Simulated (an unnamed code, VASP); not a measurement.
# Si2Ni in two plane-wave programs, part 2 of 2

Aim: how closely do two programs agree when they are given the same cell, functional and k mesh? The cell is taken from a series of runs on this material, whose earlier steps may have relaxed, scaled, displaced or heated it; both programs get it as it stands.

VASP 6.6.1 and the unnamed code.

So far: Starting point; the unnamed code: zone-centre phonons, PBEsol.

### 3. VASP: zone-centre phonons, PBEsol

Level of this step: PBEsol, no spin polarisation; plane waves and PAW (Si, Ni) (VASP).

The same cell, functional, mesh and smearing now go to VASP, with its own data sets.

Lines of VASP's logs that name or quote its potential files are left out.

Input file INCAR:

```
SYSTEM = Si2Ni
PREC = Accurate
ENCUT = 600
EDIFF = 1E-08
NELM = 120
ISMEAR = 1
SIGMA = 0.2
LREAL = .FALSE.
ALGO = Normal
GGA = PS
NBANDS = 15
LASPH = .TRUE.
LORBIT = 11
LWAVE = .FALSE.
LCHARG = .FALSE.
ISIF = 2
IBRION = 8
GGA_COMPAT = .FALSE.
KPAR = 2
```

Input file POSCAR:

```
Si2Ni
1.0
   -0.0239245475      2.6648223757      2.7383488710
    2.6648223757     -0.0239245475      2.7383488710
    2.6408978282      2.6408978282      0.0000000000
Si Ni
2 1
Direct
    0.2523044096      0.2523044096      0.2476955904
    0.7476955904      0.7476955904      0.7523044096
    0.0000000000      0.0000000000      0.0000000000
```

Input file KPOINTS:

```
Automatic mesh
0
Gamma
16 16 16
0 0 0
```

Potentials, in the order of the species: Si and Ni (PBE family, release 64).

Command:

```
$ mpirun -np 2 vasp_std
```

Numbers of over 12 decimals in the logs are rounded to 6 here.

Output:

```text
[banner, memory and clock lines left out]
running    2 mpi-ranks, on    1 nodes
 distrk:  each k-point on    1 cores,    2 groups
 distr:  one band on    1 cores,    1 groups

 POSCAR found type information on POSCAR SiNi
 POSCAR found :  2 types and       3 ions
|                                                                             |
|               ----> ADVICE to this user running VASP <----                  |
|                                                                             |
|     You enforced a specific xc type in the INCAR file but a different       |
|     [... a line on the potential file left out ...]
|     I HOPE YOU KNOW WHAT YOU ARE DOING!                                     |
|                                                                             |

 LDA part: xc-table for (Slater+PW92), standard interpolation
 POSCAR, INCAR and KPOINTS ok, starting setup
 FFT: planning ... GRIDC
 FFT: planning ... GRID_SOFT
 FFT: planning ... GRID
 WAVECAR not read
 entering main loop
       N       E                     dE             d eps       ncg     rms          rms(c)
DAV:   1     0.710371960961E+02    0.71037E+02   -0.86629E+03 18686   0.138E+03
DAV:   2    -0.171863991367E+02   -0.88224E+02   -0.81364E+02 19897   0.241E+02
DAV:   3    -0.211985885951E+02   -0.40122E+01   -0.39262E+01 24398   0.557E+01
DAV:   4    -0.212669272997E+02   -0.68339E-01   -0.68266E-01 21856   0.678E+00
DAV:   5    -0.212686915455E+02   -0.17642E-02   -0.17640E-02 24879   0.116E+00    0.173E+01
DAV:   6    -0.261850643908E+02   -0.49164E+01   -0.47961E+01 20107   0.167E+02    0.256E+01
DAV:   7    -0.191222335996E+02    0.70628E+01   -0.14341E+01 23351   0.104E+02    0.403E+00
DAV:   8    -0.190261061364E+02    0.96127E-01   -0.20038E+00 27081   0.227E+01    0.272E+00
DAV:   9    -0.189758895243E+02    0.50217E-01   -0.28210E-01 23086   0.995E+00    0.678E-01
DAV:  10    -0.189733692172E+02    0.25203E-02   -0.10303E-02 26515   0.206E+00    0.303E-01
DAV:  11    -0.189731902092E+02    0.17901E-03   -0.10428E-03 28923   0.349E-01    0.572E-02
DAV:  12    -0.189732088733E+02   -0.18664E-04   -0.41922E-05 23084   0.766E-02    0.252E-02
DAV:  13    -0.189732036402E+02    0.52331E-05   -0.15161E-05 24707   0.988E-02    0.514E-03
DAV:  14    -0.189732036513E+02   -0.11111E-07   -0.13866E-06 21353   0.899E-03    0.249E-03
DAV:  15    -0.189732036690E+02   -0.17687E-07   -0.20003E-07 26412   0.100E-02    0.286E-04
DAV:  16    -0.189732036900E+02   -0.20974E-07   -0.21206E-08 16493   0.191E-03    0.339E-04
DAV:  17    -0.189732036983E+02   -0.83085E-08   -0.27800E-09 12276   0.110E-03
   1 F= -.18973204E+02 E0= -.18973257E+02  d E =0.159837E-03
 Linear response reoptimize wavefunctions to high precision
DAV:   1    -0.189732037064E+02   -0.81013E-08   -0.11578E-09 14477   0.298E-04
DAV:   2    -0.189732037064E+02   -0.10232E-10   -0.20147E-10 11310   0.174E-04
 Linear response DOF=           4
 Linear response progress:
  Degree of freedom:   1/  4
       N       E                     dE             d eps       ncg     rms          rms(c)
RMM:   1    -0.201727933631E-01   -0.20173E-01    0.31642E-02156312   0.122E+00
RMM:   2    -0.176598505896E-01    0.25129E-02   -0.12288E-03 91161   0.530E-01    0.944E-02
RMM:   3    -0.178155120484E-01   -0.15566E-03   -0.43036E-04103716   0.149E-01    0.513E-02
RMM:   4    -0.179670164436E-01   -0.15150E-03   -0.61234E-05 98519   0.572E-02    0.819E-03
RMM:   5    -0.179561928350E-01    0.10824E-04   -0.39057E-06107453   0.151E-02    0.474E-03
RMM:   6    -0.179442838343E-01    0.11909E-04   -0.45945E-07109036   0.519E-03    0.707E-04
RMM:   7    -0.179488706110E-01   -0.45868E-05   -0.70109E-08108566   0.175E-03    0.457E-04
RMM:   8    -0.179473121252E-01    0.15585E-05   -0.22698E-09107647   0.682E-04    0.146E-04
RMM:   9    -0.179472113560E-01    0.10077E-06   -0.59348E-09109453   0.281E-04    0.646E-05
RMM:  10    -0.179473210824E-01   -0.10973E-06   -0.15351E-09109965   0.848E-05    0.164E-05
RMM:  11    -0.179472102800E-01    0.11080E-06    0.37666E-10109598   0.367E-05    0.481E-06
RMM:  12    -0.179472094851E-01    0.79490E-09    0.28451E-10113070   0.122E-05    0.223E-06
 first order change of Fermi-energy   0.19379E-05
 force on displaced ion       1 direction 1 :  -8.739  -0.297   0.000
 Linear response progress:
  Degree of freedom:   2/  4
       N       E                     dE             d eps       ncg     rms          rms(c)
RMM:   1    -0.201898158167E-01   -0.20190E-01    0.26977E-02 45935   0.122E+00
RMM:   2    -0.175588758923E-01    0.26309E-02   -0.11836E-03 27939   0.529E-01    0.903E-02
RMM:   3    -0.177184678884E-01   -0.15959E-03   -0.43480E-04 31288   0.149E-01    0.501E-02
RMM:   4    -0.178621698817E-01   -0.14370E-03   -0.60189E-05 26972   0.722E-02    0.211E-02
RMM:   5    -0.178623274723E-01   -0.15759E-06   -0.11991E-05 27241   0.451E-02    0.682E-03
RMM:   6    -0.178506229783E-01    0.11704E-04   -0.20650E-06 32523   0.115E-02    0.364E-03
RMM:   7    -0.178376529014E-01    0.12970E-04   -0.54859E-07 32447   0.503E-03    0.673E-04
RMM:   8    -0.178423090331E-01   -0.46561E-05   -0.50100E-08 30985   0.188E-03    0.318E-04
RMM:   9    -0.178421198421E-01    0.18919E-06   -0.85652E-09 33909   0.494E-04    0.676E-05
RMM:  10    -0.178419863758E-01    0.13347E-06    0.59029E-10 33648   0.133E-04    0.151E-05
RMM:  11    -0.178420197429E-01   -0.33367E-07    0.43667E-10 33822   0.425E-05    0.622E-06
RMM:  12    -0.178420156076E-01    0.41354E-08    0.24093E-10 33961   0.149E-05    0.191E-06
 first order change of Fermi-energy  -0.37494E-01
 force on displaced ion       1 direction 3 :   0.000   0.000  -7.862
 Linear response progress:
  Degree of freedom:   3/  4
       N       E                     dE             d eps       ncg     rms          rms(c)
RMM:   1    -0.191876859424E+00   -0.19188E+00   -0.11014E-01 51665   0.255E+00
RMM:   2    -0.188003015584E+00    0.38738E-02   -0.24219E-03 46780   0.616E-01    0.205E-01
RMM:   3    -0.187823221790E+00    0.17979E-03   -0.32724E-04 52050   0.138E-01    0.121E-01
RMM:   4    -0.188442299713E+00   -0.61908E-03   -0.37996E-04 55078   0.137E-01    0.759E-03
RMM:   5    -0.188398731561E+00    0.43568E-04   -0.64673E-06 56852   0.253E-02    0.437E-03
RMM:   6    -0.188383283748E+00    0.15448E-04   -0.58816E-07 57459   0.592E-03    0.126E-03
RMM:   7    -0.188377245647E+00    0.60381E-05   -0.50517E-08 51887   0.259E-03    0.721E-04
RMM:   8    -0.188372152257E+00    0.50934E-05   -0.84799E-09 54876   0.117E-03    0.223E-04
RMM:   9    -0.188370083880E+00    0.20684E-05   -0.17393E-09 58587   0.332E-04    0.306E-05
RMM:  10    -0.188369771632E+00    0.31225E-06   -0.15398E-10 59849   0.806E-05    0.139E-05
RMM:  11    -0.188369752451E+00    0.19180E-07   -0.54062E-10 60036   0.290E-05    0.389E-06
RMM:  12    -0.188369714341E+00    0.38111E-07   -0.70991E-10 60509   0.121E-05    0.128E-06
RMM:  13    -0.188369727272E+00   -0.12931E-07   -0.23226E-10 58843   0.794E-06    0.344E-07
RMM:  14    -0.188369725494E+00    0.17782E-08    0.12858E-10 46709   0.538E-06    0.173E-07
 first order change of Fermi-energy   0.88577E-04
 force on displaced ion       3 direction 1 : -10.382  -0.456   0.000
 Linear response progress:
  Degree of freedom:   4/  4
       N       E                     dE             d eps       ncg     rms          rms(c)
RMM:   1    -0.192403977823E+00   -0.19240E+00   -0.11182E-01 29291   0.255E+00
RMM:   2    -0.188164161945E+00    0.42398E-02   -0.24864E-03 26465   0.624E-01    0.206E-01
RMM:   3    -0.187977659914E+00    0.18650E-03   -0.33590E-04 29409   0.139E-01    0.121E-01
RMM:   4    -0.188574791599E+00   -0.59713E-03   -0.38146E-04 31137   0.137E-01    0.779E-03
RMM:   5    -0.188534570654E+00    0.40221E-04   -0.67853E-06 31952   0.258E-02    0.488E-03
RMM:   6    -0.188528826850E+00    0.57438E-05   -0.65632E-07 28521   0.930E-03    0.378E-03
RMM:   7    -0.188517683434E+00    0.11143E-04   -0.30069E-07 30993   0.584E-03    0.677E-04
RMM:   8    -0.188511423699E+00    0.62597E-05   -0.25573E-08 33006   0.125E-03    0.268E-04
RMM:   9    -0.188509009312E+00    0.24144E-05   -0.16361E-09 31668   0.341E-04    0.426E-05
RMM:  10    -0.188508615158E+00    0.39415E-06   -0.31880E-10 33537   0.997E-05    0.177E-05
RMM:  11    -0.188508545058E+00    0.70101E-07   -0.32086E-10 33836   0.358E-05    0.583E-06
RMM:  12    -0.188508474917E+00    0.70140E-07   -0.10357E-10 33935   0.129E-05    0.130E-06
RMM:  13    -0.188508487891E+00   -0.12974E-07    0.10404E-10 33239   0.699E-06    0.608E-07
RMM:  14    -0.188508485038E+00    0.28530E-08   -0.26898E-10 26342   0.493E-06    0.820E-08
 first order change of Fermi-energy  -0.40536E-03
 force on displaced ion       3 direction 3 :   0.000   0.000 -10.669
 Linear response finished
```

Hardware: 2 MPI ranks of Intel Xeon Platinum 8259CL at 2.50GHz (Skylake/Cascade Lake), shared host.

From OUTCAR (step 3):

```text
ion  position               nearest neighbor table
   1  0.252  0.252  0.248-   3 2.32   3 2.32   3 2.34   3 2.34   2 2.67   2 2.67   2 2.67   2 2.67
                             2 2.71   2 2.76
   2  0.748  0.748  0.752-   3 2.32   3 2.32   3 2.34   3 2.34   1 2.67   1 2.67   1 2.67   1 2.67
                             1 2.71   1 2.76
   3  0.000  0.000  0.000-   2 2.32   1 2.32   2 2.32   1 2.32   2 2.34   2 2.34   1 2.34   1 2.34

  LATTYP: Found a body centered orthorhombic cell.
 ALAT       =     3.7347935255
 B/A-ratio  =     1.0181184953
 C/A-ratio  =     1.4663990672

 Subroutine GETGRP returns: Found  8 space group operations
 (whereof  8 operations were pure point group operations)

The static configuration has the point symmetry D_2h.

 Found    621 irreducible k-points:

   k-points           NKPTS =    621   k-points in BZ     NKDIM =    621   number of bands    NBANDS=     15

   dimension x,y,z NGX =    32 NGY =   32 NGZ =   30
   dimension x,y,z NGXF=    64 NGYF=   64 NGZF=   60

   ENCUT  =  600.0 eV  44.10 Ry    6.64 a.u.   7.63  7.63  7.46*2*pi/ulx,y,z

   NELECT =      18.0000    total number of electrons

 k-points in reciprocal lattice and weights: Automatic mesh
   0.00000000  0.00000000  0.00000000       0.000
   0.06250000 -0.00000000  0.00000000       0.001
   0.12500000 -0.00000000  0.00000000       0.001
   0.18750000 -0.00000000  0.00000000       0.001
   0.25000000 -0.00000000  0.00000000       0.001
   0.31250000 -0.00000000  0.00000000       0.001
   0.37500000 -0.00000000  0.00000000       0.001
   0.43750000 -0.00000000  0.00000000       0.001
   0.50000000 -0.00000000  0.00000000       0.000
[...]
0.25000000  0.25000000  0.50000000       0.000
  -0.25000000  0.25000000  0.50000000       0.000

 average (electrostatic) potential at core
       1 -79.4208       2 -79.4208       3 -81.9667

  Total        0.4222069      0.4222069      0.0362191      0.3956095      0.0000000      0.0000000
  in kB       17.3946479     17.3946479      1.4922035     16.2988531      0.0000000      0.0000000
  external PRESSURE =      12.0938331 kB  Pullay stress =       0.0000000 kB

  energy-cutoff  :      600.00
  volume of cell :       38.89
      direct lattice vectors                 reciprocal lattice vectors
    -0.023924548  2.664822376  2.738348871    -0.185960231  0.185960231  0.182591782
     2.664822376 -0.023924548  2.738348871     0.185960231 -0.185960231  0.182591782
     2.640897828  2.640897828  0.000000000     0.189329551  0.189329551 -0.182591782

 POSITION                                       TOTAL-FORCE (eV/Angst)
 -----------------------------------------------------------------------------------
      1.32045      1.32045      1.38179         0.000000      0.000000      0.001254
      3.96135      3.96135      4.09490        -0.000000     -0.000000     -0.001254
      0.00000      0.00000      0.00000        -0.000000     -0.000000     -0.000000
 -----------------------------------------------------------------------------------
    total drift:                                0.000000      0.000000      0.000000

 Eigenvectors and eigenvalues of the dynamical matrix
 ----------------------------------------------------

   1 f  =   10.490397 THz    65.913106 2PiTHz  349.921967 cm-1    43.384775 meV
             X         Y         Z           dx          dy          dz
      1.320449  1.320449  1.381795    -0.500000   -0.500000    0.000000
      3.961347  3.961347  4.094903     0.500000    0.500000   -0.000000
      0.000000  0.000000  0.000000     0.000000    0.000000    0.000000

   2 f  =   10.185126 THz    63.995034 2PiTHz  339.739233 cm-1    42.122277 meV
             X         Y         Z           dx          dy          dz
      1.320449  1.320449  1.381795    -0.500000    0.500000   -0.000000
      3.961347  3.961347  4.094903     0.500000   -0.500000    0.000000
      0.000000  0.000000  0.000000    -0.000000   -0.000000   -0.000000

   3 f  =    9.610362 THz    60.383687 2PiTHz  320.567178 cm-1    39.745247 meV
             X         Y         Z           dx          dy          dz
      1.320449  1.320449  1.381795     0.357539    0.357539   -0.000000
      3.961347  3.961347  4.094903     0.357539    0.357539    0.000000
      0.000000  0.000000  0.000000    -0.494300   -0.494300   -0.000000

   4 f  =    9.534256 THz    59.905495 2PiTHz  318.028534 cm-1    39.430495 meV
             X         Y         Z           dx          dy          dz
      1.320449  1.320449  1.381795     0.000000    0.000000   -0.505591
      3.961347  3.961347  4.094903     0.000000    0.000000   -0.505591
      0.000000  0.000000  0.000000    -0.000000   -0.000000    0.699111

   5 f  =    9.505703 THz    59.726092 2PiTHz  317.076115 cm-1    39.312410 meV
             X         Y         Z           dx          dy          dz
      1.320449  1.320449  1.381795    -0.000000   -0.000000   -0.707107
      3.961347  3.961347  4.094903    -0.000000   -0.000000    0.707107
      0.000000  0.000000  0.000000     0.000000    0.000000   -0.000000

   6 f  =    9.193731 THz    57.765916 2PiTHz  306.669860 cm-1    38.022200 meV
             X         Y         Z           dx          dy          dz
      1.320449  1.320449  1.381795    -0.357406    0.357406   -0.000000
      3.961347  3.961347  4.094903    -0.357406    0.357406    0.000000
      0.000000  0.000000  0.000000     0.494492   -0.494492    0.000000

   7 f/i=    0.000138 THz     0.000868 2PiTHz    0.004610 cm-1     0.000572 meV
             X         Y         Z           dx          dy          dz
      1.320449  1.320449  1.381795    -0.349659    0.349659   -0.000000
      3.961347  3.961347  4.094903    -0.349659    0.349659   -0.000000
      0.000000  0.000000  0.000000    -0.505448    0.505448   -0.000000

   8 f/i=    0.002610 THz     0.016399 2PiTHz    0.087058 cm-1     0.010794 meV
             X         Y         Z           dx          dy          dz
      1.320449  1.320449  1.381795    -0.000000   -0.000000    0.494346
      3.961347  3.961347  4.094903    -0.000000   -0.000000    0.494346
      0.000000  0.000000  0.000000    -0.000000   -0.000000    0.715013

   9 f/i=    0.003512 THz     0.022064 2PiTHz    0.117133 cm-1     0.014523 meV
             X         Y         Z           dx          dy          dz
      1.320449  1.320449  1.381795     0.349523    0.349523    0.000000
      3.961347  3.961347  4.094903     0.349523    0.349523    0.000000
      0.000000  0.000000  0.000000     0.505636    0.505636    0.000000

 ELASTIC MODULI CONTR FROM IONIC RELAXATION (kBar)
 Direction    XX          YY          ZZ          XY          YZ          ZX
 --------------------------------------------------------------------------------
 XX          -0.1507     -0.1507     -0.0785     -7.8219      0.0000      0.0000
 YY          -0.1507     -0.1507     -0.0785     -7.8219      0.0000      0.0000
 ZZ          -0.0785     -0.0785     -0.0409     -4.0753      0.0000      0.0000
 XY          -7.8219     -7.8219     -4.0753   -406.0850      0.0000      0.0000
 YZ           0.0000      0.0000      0.0000      0.0000   -387.8486     -6.2311
 ZX           0.0000      0.0000      0.0000      0.0000     -6.2311   -379.8660
 --------------------------------------------------------------------------------
```

This run has no spin polarisation, so a moment on Ni, if there is one, isn't seen.

### 4. Side by side

Known differences besides the potentials themselves: the data sets hold 26 valence electrons in the unnamed code (on its PAW soft_1 files) and 18 in VASP; the cutoff is 420 eV in the unnamed code and 600 eV in VASP; the unnamed code makes its cores anew for this functional, VASP keeps those of its PBE data sets. Total energies have different zeros and are not compared.

Compared:

```csv
quantity,unnamed code,VASP,difference
optical mode 1 (cm⁻¹),305.9,306.7,-0.24 %
optical mode 2 (cm⁻¹),317.2,317.1,+0.03 %
optical mode 3 (cm⁻¹),317.9,318.0,-0.04 %
optical mode 4 (cm⁻¹),319.9,320.6,-0.19 %
optical mode 5 (cm⁻¹),339.8,339.7,+0.01 %
optical mode 6 (cm⁻¹),351.0,349.9,+0.30 %
```

Modes are paired by rising frequency, not by their patterns, so a pair may set unlike modes beside each other; they are those without the splitting of longitudinal modes.

### 5. Outcome

| Property | Result |
| --- | --- |
| r.m.s. difference of the optical zone-centre modes, each program's sorted by frequency (zone-centre phonons, PBEsol) | 0.59 cm⁻¹ |

In words: The r.m.s. difference of the optical zone-centre modes, each program's sorted by frequency is 0.59 cm⁻¹ (zone-centre phonons, PBEsol). The data sets hold unlike numbers of valence electrons (26 in the unnamed code and 18 in VASP), so part of the differences may come from the potentials. How closely two codes agree says nothing of how well the functional describes the real material.

[Lines on the potential files, build, host, timing and source positions are cut from VASP's logs without a mark.]

[Logs are printed without paths, hosts, clocks, repeated set-up lines and the standing remarks that a program may print on its own settings, such as how far it seeks lower states.]

[Hosts, paths, dates, database ids (printed as entryN), source tags and the programs' standing remarks are cut or masked in the printed files.]

[VASP runs that did not converge can be left out without a line of their own.]
